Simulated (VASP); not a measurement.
# GW on CdS (Greenockite)

Wanted: how far GW moves the Kohn-Sham levels of CdS (Greenockite). The cell is of the wurtzite type, one of the forms listed for this formula. The start is a cell from a database of measured crystal structures.

Main program and level: VASP 6.6.1; PBE; plane waves and PAW (Cd_GW, S_GW), in the first sound run; inputs show where later runs differ.

This is a report of a sequence of runs, with most program output left out.

The database entry behind the starting cell differs from later determinations by our own check (about 0.35 % long), so it need not match the best structure at ambient conditions.

### 1. The starting structure

The structure is hexagonal, space group P6_3mc (No. 186). The conventional cell has a = 4.150 Å, b = 4.150 Å, c = 6.737 Å, α = 90.00°, β = 90.00°, γ = 120.00°. Cd has 4 S at 2.53 to 2.54 Å nearest. Nearest to S lie 4 Cd at 2.53 to 2.54 Å. Farther neighbours and most contacts between anions are not listed.

As a file:

```cif
data_structure
_symmetry_space_group_name_H-M 'P 1'
_symmetry_Int_Tables_number 1
_cell_length_a 4.1500
_cell_length_b 4.1500
_cell_length_c 6.7370
_cell_angle_alpha 90.000
_cell_angle_beta 90.000
_cell_angle_gamma 120.000
_cell_volume 100.48
loop_
_atom_site_label
_atom_site_type_symbol
_atom_site_fract_x
_atom_site_fract_y
_atom_site_fract_z
_atom_site_occupancy
Cd1 Cd 0.33333 0.66667 0.00000 1
Cd2 Cd 0.66667 0.33333 0.50000 1
S3 S 0.33333 0.66667 0.37500 1
S4 S 0.66667 0.33333 0.87500 1
```

### 2. Ground state, k-mesh 3×3×2

The orbitals come from a self-consistent PBE run with a tight EDIFF and a narrow smearing. KPOINTS_OPT adds the bands along a path, which shows whether the mesh holds the band edges.

Contents of INCAR:

```
SYSTEM = CdS
PREC = Accurate
ENCUT = 300
EDIFF = 1E-08
NELM = 100
ISMEAR = 0
SIGMA = 0.01
LREAL = .FALSE.
ALGO = Normal
GGA = PE
NBANDS = 24
LORBIT = 11
LWAVE = .TRUE.
LCHARG = .FALSE.
KPAR = 2
```

Contents of POSCAR:

```
CdS
1.0
    4.1500000000      0.0000000000      0.0000000000
   -2.0750000000      3.5940054257      0.0000000000
    0.0000000000      0.0000000000      6.7370000000
Cd S
2 2
Direct
    0.3333333333      0.6666666667      0.0000000000
    0.6666666667      0.3333333333      0.5000000000
    0.3333333333      0.6666666667      0.3750000000
    0.6666666667      0.3333333333      0.8750000000
```

Contents of KPOINTS:

```
Automatic mesh
0
Gamma
3 3 2
0 0 0
```

Contents of KPOINTS_OPT:

```
Line mode
12
Line-mode
Reciprocal
  0.00000000   0.00000000   0.00000000 GAMMA
  0.50000000   0.00000000   0.00000000 M

  0.50000000   0.00000000   0.00000000 M
  0.33333333   0.33333333   0.00000000 K

  0.33333333   0.33333333   0.00000000 K
  0.00000000   0.00000000   0.00000000 GAMMA

  0.00000000   0.00000000   0.00000000 GAMMA
  0.00000000   0.00000000   0.50000000 A

  0.00000000   0.00000000   0.50000000 A
  0.50000000   0.00000000   0.50000000 L

  0.50000000   0.00000000   0.50000000 L
  0.33333333   0.33333333   0.50000000 H

  0.33333333   0.33333333   0.50000000 H
  0.00000000   0.00000000   0.50000000 A

  0.50000000   0.00000000   0.50000000 L
  0.50000000   0.00000000   0.00000000 M

  0.33333333   0.33333333   0.00000000 K
  0.33333333   0.33333333   0.50000000 H
```

PAW data sets: Cd_GW and S_GW (PBE family, release 64).

Run with:

```sh
> mpirun -np 8 vasp_std
```

It took 9.6 s on 8 MPI ranks of Intel Xeon 6975P-C (Granite Rapids), shared host; peak memory 1.1 GiB.

Numbers from this step:

| Item | Value |
| --- | --- |
| free energy (TOTEN) | -12.18 eV |
| Fermi energy | 2.630 eV |
| pressure | 2.111 GPa |
| least gap on mesh and path | 1.166 eV |
| least direct gap on mesh and path | 1.166 eV |

The highest empty bands on the path are converged less tightly, to about 0.1 eV. The electronic bands at the labelled points (eV, zero at the valence-band top; v1 is the highest filled band, c1 the lowest empty one):

```tsv
point	v4	v3	v2	v1	c1	c2	c3	c4
Γ	-0.76	-0.05	0.00	0.00	1.17	2.75	6.44	6.44
0.45 of the way	-1.74	-1.27	-0.42	-0.31	2.78	3.91	5.51	6.48
M	-2.63	-1.85	-1.29	-0.73	3.68	3.86	5.09	6.35
0.45 of the way	-2.64	-2.14	-1.41	-1.13	4.20	4.55	4.94	6.39
K	-3.05	-1.84	-1.84	-1.60	4.63	5.04	5.04	7.14
0.45 of the way	-2.51	-1.81	-0.76	-0.72	3.57	4.62	5.57	5.61
Γ	-0.76	-0.05	0.00	0.00	1.17	2.75	6.44	6.44
0.45 of the way	-0.67	-0.67	-0.10	-0.10	1.95	2.82	6.34	6.49
A	-0.39	-0.39	-0.39	-0.39	2.81	2.81	6.15	6.15
0.55 of the way	-1.35	-1.35	-0.95	-0.95	3.78	3.78	5.40	5.40
L	-1.32	-1.32	-1.32	-1.32	3.45	3.45	5.36	5.36
0.45 of the way	-1.87	-1.87	-1.17	-1.17	3.91	3.91	5.64	5.64
H	-2.39	-2.39	-1.11	-1.11	4.36	4.36	6.08	6.08
0.45 of the way	-1.42	-1.42	-1.23	-1.23	4.15	4.15	5.45	5.45
A	-0.39	-0.39	-0.39	-0.39	2.81	2.81	6.15	6.15
jump to L	-1.32	-1.32	-1.32	-1.32	3.45	3.45	5.36	5.36
0.55 of the way	-2.20	-1.73	-1.12	-0.88	3.33	3.89	5.51	5.69
M	-2.63	-1.85	-1.29	-0.73	3.68	3.86	5.09	6.35
jump to K	-3.05	-1.84	-1.84	-1.60	4.63	5.04	5.04	7.14
0.45 of the way	-2.90	-1.81	-1.52	-1.52	4.79	4.79	5.00	6.77
H	-2.39	-2.39	-1.11	-1.11	4.36	4.36	6.08	6.08
```

Of the projections kept (Cd, S), the largest for each band there; the rest of the weight can lie on other orbitals:

```tsv
point	v4	v3	v2	v1	c1	c2	c3	c4
Γ	S 0.75	S 0.77	S 0.77	S 0.77	Cd 0.57	Cd 0.69	Cd 0.76	Cd 0.76
M	S 0.67	S 0.75	S 0.71	S 0.75	Cd 0.56	Cd 0.72	Cd 0.51	S 0.59
K	S 0.71	S 0.70	S 0.70	S 0.70	Cd 0.68	S 0.51	S 0.51	S 0.72
Γ	S 0.75	S 0.77	S 0.77	S 0.77	Cd 0.57	Cd 0.69	Cd 0.76	Cd 0.76
A	S 0.76	S 0.76	S 0.76	S 0.76	Cd 0.54	Cd 0.54	Cd 0.50	Cd 0.50
L	S 0.74	S 0.74	S 0.73	S 0.73	Cd 0.66	Cd 0.66	Cd 0.64	Cd 0.64
```

The cell has a gap of 1.17 eV on mesh and path and a pressure of +2.1 GPa, which holds the misfit of the given cell and coordinates with this functional, and any error of cutoff, mesh and data sets. Spin-orbit coupling is left out, which can shift or reorder these edges.

### 3. Empty bands, k-mesh 3×3×2

The next step needs empty bands that the ground-state run didn't converge, so the Hamiltonian is diagonalised exactly for NBANDS bands, in a single step. LOPTICS writes the k-derivatives of the orbitals (WAVEDER), which give the long-wavelength limit of the screening.

Contents of INCAR:

```
SYSTEM = CdS
PREC = Accurate
ENCUT = 300
ISMEAR = 0
SIGMA = 0.01
LREAL = .FALSE.
GGA = PE
NBANDS = 232
ALGO = Exact
NELM = 1
LWAVE = .TRUE.
LCHARG = .FALSE.
LOPTICS = .TRUE.
NEDOS = 1000
CSHIFT = 0.1
```

POSCAR is that of step 2.

KPOINTS is that of step 2.

Run with:

```sh
> mpirun -np 8 vasp_std
```

Elapsed: 5.4 s, on 8 MPI ranks; peak memory 1.2 GiB.

The gap is read on the k-mesh alone, so it is an upper bound where the band edges lie off the mesh.

A gap read on the k-mesh alone can miss the band edges.

This step gave:

```
gap on the k-mesh              : 1.166 eV
least direct gap on the k-mesh : 1.166 eV
```

WAVECAR now holds 232 bands for 36 electrons. Its independent-particle dielectric tensor has xx, yy, zz = 14.3, 14.3, 12.7 on this mesh, which isn't tested for convergence in mesh or bands and lacks local fields.

### 4. G0W0, k-mesh 3×3×2

This step: G0W0 on PBE; plane waves and PAW (Cd_GW, S_GW) (VASP 6.6.1).

One pass of GW corrects the levels to first order, with G and W from the starting orbitals.

Contents of INCAR:

```
SYSTEM = CdS
PREC = Accurate
ENCUT = 300
ISMEAR = 0
SIGMA = 0.01
LREAL = .FALSE.
GGA = PE
NBANDS = 232
ALGO = EVGW0
NELMGW = 1
ENCUTGW = 100
NOMEGA = 48
PRECFOCK = Fast
NBANDSGW = 32
LWAVE = .FALSE.
LCHARG = .FALSE.
```

POSCAR is that of step 3.

KPOINTS is that of step 3.

Run with:

```sh
> mpirun -np 8 vasp_std
```

It took 24 s on 8 MPI ranks; peak memory 1.6 GiB; 3 min of CPU time.

This step gave:

- quasiparticle gap on the mesh: 1.880 eV
- smallest direct quasiparticle gap on the mesh: 1.880 eV
- gap of the starting orbitals on the mesh: 1.166 eV

GW takes the gap from 1.166 to 1.880 eV. Spin-orbit coupling is left out. The value holds for 232 bands, ENCUTGW = 100 eV and this mesh, and isn't shown to be converged in them.

### 5. Ground state, k-mesh 3×3×4

This step: PBE; plane waves and PAW (Cd_GW, S_GW) (VASP 6.6.1).

Many-body steps start from the orbitals of a self-consistent run, here PBE. EDIFF is tight for accurate orbitals, and a narrow smearing avoids fractional occupations.

Contents of INCAR:

```
SYSTEM = CdS
PREC = Accurate
ENCUT = 300
EDIFF = 1E-08
NELM = 100
ISMEAR = 0
SIGMA = 0.01
LREAL = .FALSE.
ALGO = Normal
GGA = PE
NBANDS = 24
LORBIT = 11
LWAVE = .TRUE.
LCHARG = .FALSE.
KPAR = 4
```

POSCAR is that of step 4.

Contents of KPOINTS:

```
Automatic mesh
0
Gamma
3 3 4
0 0 0
```

Run with:

```sh
> mpirun -np 8 vasp_std
```

Elapsed: 2.8 s, on 8 MPI ranks; peak memory 1.2 GiB; 16 s of CPU time.

This step gave:

```yaml
free_energy_toten: -12.19 eV
fermi_energy: 2.628 eV
pressure: 2.157 GPa
```

The cell has a gap of 1.17 eV on this mesh and a pressure of +2.2 GPa, which holds the misfit of the given cell and coordinates with this functional, and any error of cutoff, mesh and data sets. Spin-orbit coupling is left out, which can shift or reorder these edges.

### 6. Empty bands, k-mesh 3×3×4

The empty bands are made again, for the run that follows.

Contents of INCAR:

```
SYSTEM = CdS
PREC = Accurate
ENCUT = 300
ISMEAR = 0
SIGMA = 0.01
LREAL = .FALSE.
GGA = PE
NBANDS = 232
ALGO = Exact
NELM = 1
LWAVE = .TRUE.
LCHARG = .FALSE.
LOPTICS = .TRUE.
NEDOS = 1000
CSHIFT = 0.1
```

POSCAR is that of step 5.

KPOINTS is that of step 5.

Run with:

```sh
> mpirun -np 8 vasp_std
```

Elapsed: 7.4 s, on 8 MPI ranks; peak memory 1.4 GiB; 53 s of CPU time.

### 7. G0W0, k-mesh 3×3×4

This step: G0W0 on PBE; plane waves and PAW (Cd_GW, S_GW) (VASP 6.6.1).

The mesh goes to 3×3×4.

Contents of INCAR:

```
SYSTEM = CdS
PREC = Accurate
ENCUT = 300
ISMEAR = 0
SIGMA = 0.01
LREAL = .FALSE.
GGA = PE
NBANDS = 232
ALGO = EVGW0
NELMGW = 1
ENCUTGW = 100
NOMEGA = 48
PRECFOCK = Fast
NBANDSGW = 32
LWAVE = .FALSE.
LCHARG = .FALSE.
```

POSCAR is that of step 6.

KPOINTS is that of step 6.

Run with:

```sh
> mpirun -np 8 vasp_std
```

The job ended after 63 s (8 MPI ranks; peak memory 1.7 GiB; 8.3 min of CPU time).

This step gave:

- quasiparticle gap on the mesh: 1.949 eV
- smallest direct quasiparticle gap on the mesh: 1.949 eV

The gap is now 1.949 eV, +69 meV against the GW run before. The band edges change places after GW: the least gap now runs from band 16 at Γ to band 19 at Γ, while the states that bound the starting gap (band 17 at Γ, band 19 at Γ) lie 1.975 eV apart. Spin-orbit coupling is left out.

### 8. Summary

This step: GW series: G0W0 on PBE; plane waves and PAW (VASP 6.6.1).

Derived from the runs above.

Cost is wall time times ranks on a shared host, with the step that makes the empty bands. GW runs:

```tsv
level	bands	ENCUTGW (eV)	NOMEGA	k mesh	starting gap (eV)	quasiparticle gap (eV)	direct gap (eV)	cost (core minutes)
G0W0	232	100	48	3x3x2	1.166	1.88	1.88	3.92
G0W0	232	100	48	3x3x4	1.166	1.948	1.948	9.39
```

### 9. What came out

```
G0W0 on PBE, 232 bands, ENCUTGW 100 eV, NOMEGA 48, mesh 3×3×2 : 1.166 → 1.880 eV
G0W0 on PBE, 232 bands, ENCUTGW 100 eV, NOMEGA 48, mesh 3×3×4 : 1.166 → 1.949 eV
```

**Reading.** G0W0 gives a quasiparticle gap of 1.949 eV on the mesh, 0.78 eV over the PBE gap on the same mesh. On mesh and path the starting valence top lies at Γ and the conduction bottom at Γ, so the starting gap is direct. Both points lie on the GW mesh. Every mesh holds the starting band edges. Bands and response cutoff weren't varied. On a mesh this coarse the value is a test of cost more than a converged gap. In the run G0W0 on PBE with 232 bands, ENCUTGW 100 eV and the 3×3×4 mesh, the band edges change places after GW: the least gap now runs from band 16 at Γ to band 19 at Γ, while the states that bound the starting gap (band 17 at Γ, band 19 at Γ) lie 1.975 eV apart. Its difference to runs where they don't change places compares unlike states. In Cd_GW the d shell is in the valence without all the semicore s and p states of the same shell; those stay frozen in the core, and how far that moves the GW gap wasn't tested here. Spin-orbit coupling is left out; with Cd in the cell it can split or shift band edges, by an amount that depends on which atoms form them and isn't tested here. Not tabulated here, as repeats of values shown or as unfit to read for their mesh, reference level or band range: eps2 curves (empty bands); eps1 curves and static values (empty bands); gaps (empty bands).

[Lines on the potential files, build, host, timing and source positions are cut from VASP's logs without a mark.]

[Logs are printed without paths, hosts, clocks, repeated set-up lines and the standing remarks that a program may print on its own settings, such as how far it seeks lower states.]

[Hosts, paths, dates, database ids (printed as entryN), source tags and the programs' standing remarks are cut or masked in the printed files.]

[Pressures printed for these runs are not shown converged in the cutoff: they can be off by several GPa and have the wrong sign.]

[In band tables of VASP the shares of atoms and orbitals are scaled to a sum of 1 inside the atoms' spheres.]
